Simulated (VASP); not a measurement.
# TiSi2: pressure against volume scale, fitted and tested on a withheld row

System: TiSi2, 2 Ti and 4 Si in the cell, space group Fddd. From the study “TiSi2 with rev-vdW-DF2: from relaxation to properties”.

Method: rev-vdW-DF2; plane waves and PAW (Ti_sv, Si) (VASP 6.6.1). Settings shared by all rows: PAW datasets (Ti_sv, Si), PAW release PBE 64, 6×6×6 k-mesh, ENCUT 400 eV, ISMEAR 0, SIGMA 0.05 eV. The k-sampling is coarse for a metal, so the Fermi level, pressures and the shape of the cell carry errors. No search among competing phases was made, and a listed structure need not be the one stable at ambient conditions. All values are for a static lattice at zero temperature.

Computed values, one withheld:

| volume scale | pressure (GPa) |
| --- | --- |
| 0.94 | 10.22 |
| 0.96 | 6.46 |
| 0.98 | 3.08 |
| 1 | 0.05 |
| 1.02 | ? |
| 1.04 | -5.13 |
| 1.06 | -7.34 |

Q: What pressure should the row at volume scale = 1.02 hold? Fit a suitable law to the other rows.

**Law.** The bulk modulus is B = −dP/d ln V, and it changes with volume, so the pressure is fitted as a parabola in u = ln(V/1). In symbols, P = c0 + c1 u + c2 u², with pressure in GPa.

**Fit.** Least squares on 6 rows gives c0 = 0.04021, c1 = -144.769 and c2 = 315.603.

| volume scale | u | computed | fit | computed − fit |
| --- | --- | --- | --- | --- |
| 0.94 | -0.061875 | 10.22 | 10.206 | 0.014 |
| 0.96 | -0.040822 | 6.46 | 6.476 | -0.016 |
| 0.98 | -0.020203 | 3.08 | 3.094 | -0.014 |
| 1 | 0 | 0.05 | 0.040 | 0.010 |
| 1.04 | 0.039221 | -5.13 | -5.152 | 0.022 |
| 1.06 | 0.058269 | -7.34 | -7.324 | -0.016 |

At V = 1, where u = 0, the slope gives B = −dP/d ln V = 145 GPa. The fit crosses zero pressure at u = 2.8e-4, V = 1.

Shape and fractional positions are held, so this modulus can lie above that of a cell free to relax.

**Prediction.** At volume scale = 1.02, u = 0.019803, so the law predicts -2.703 GPa. The computed value is -2.68 GPa, 0.023 above the prediction (0.8 % of it). The row lies between fitted rows, so this is an interpolation. The miss is 1.4 times the rms residual of the fit, 0.016.

Measured cost of this study's runs, whether or not they are used above (VASP, SCF, rev-vdW-DF2, TiSi2, 6 atoms, k-mesh 6×6×6, cutoff 400 eV): 7 runs, 2 to 2.4 min each, on 4 MPI ranks of Intel Xeon Platinum 8259CL at 2.50GHz (Skylake/Cascade Lake), shared host.

[Hosts, paths, dates, database ids (printed as entryN), source tags and the programs' standing remarks are cut or masked in the printed files.]

[A measured line is paired with the nearest computed mode of its activity, which favours agreement.]

[In band tables of VASP the shares of atoms and orbitals are scaled to a sum of 1 inside the atoms' spheres.]
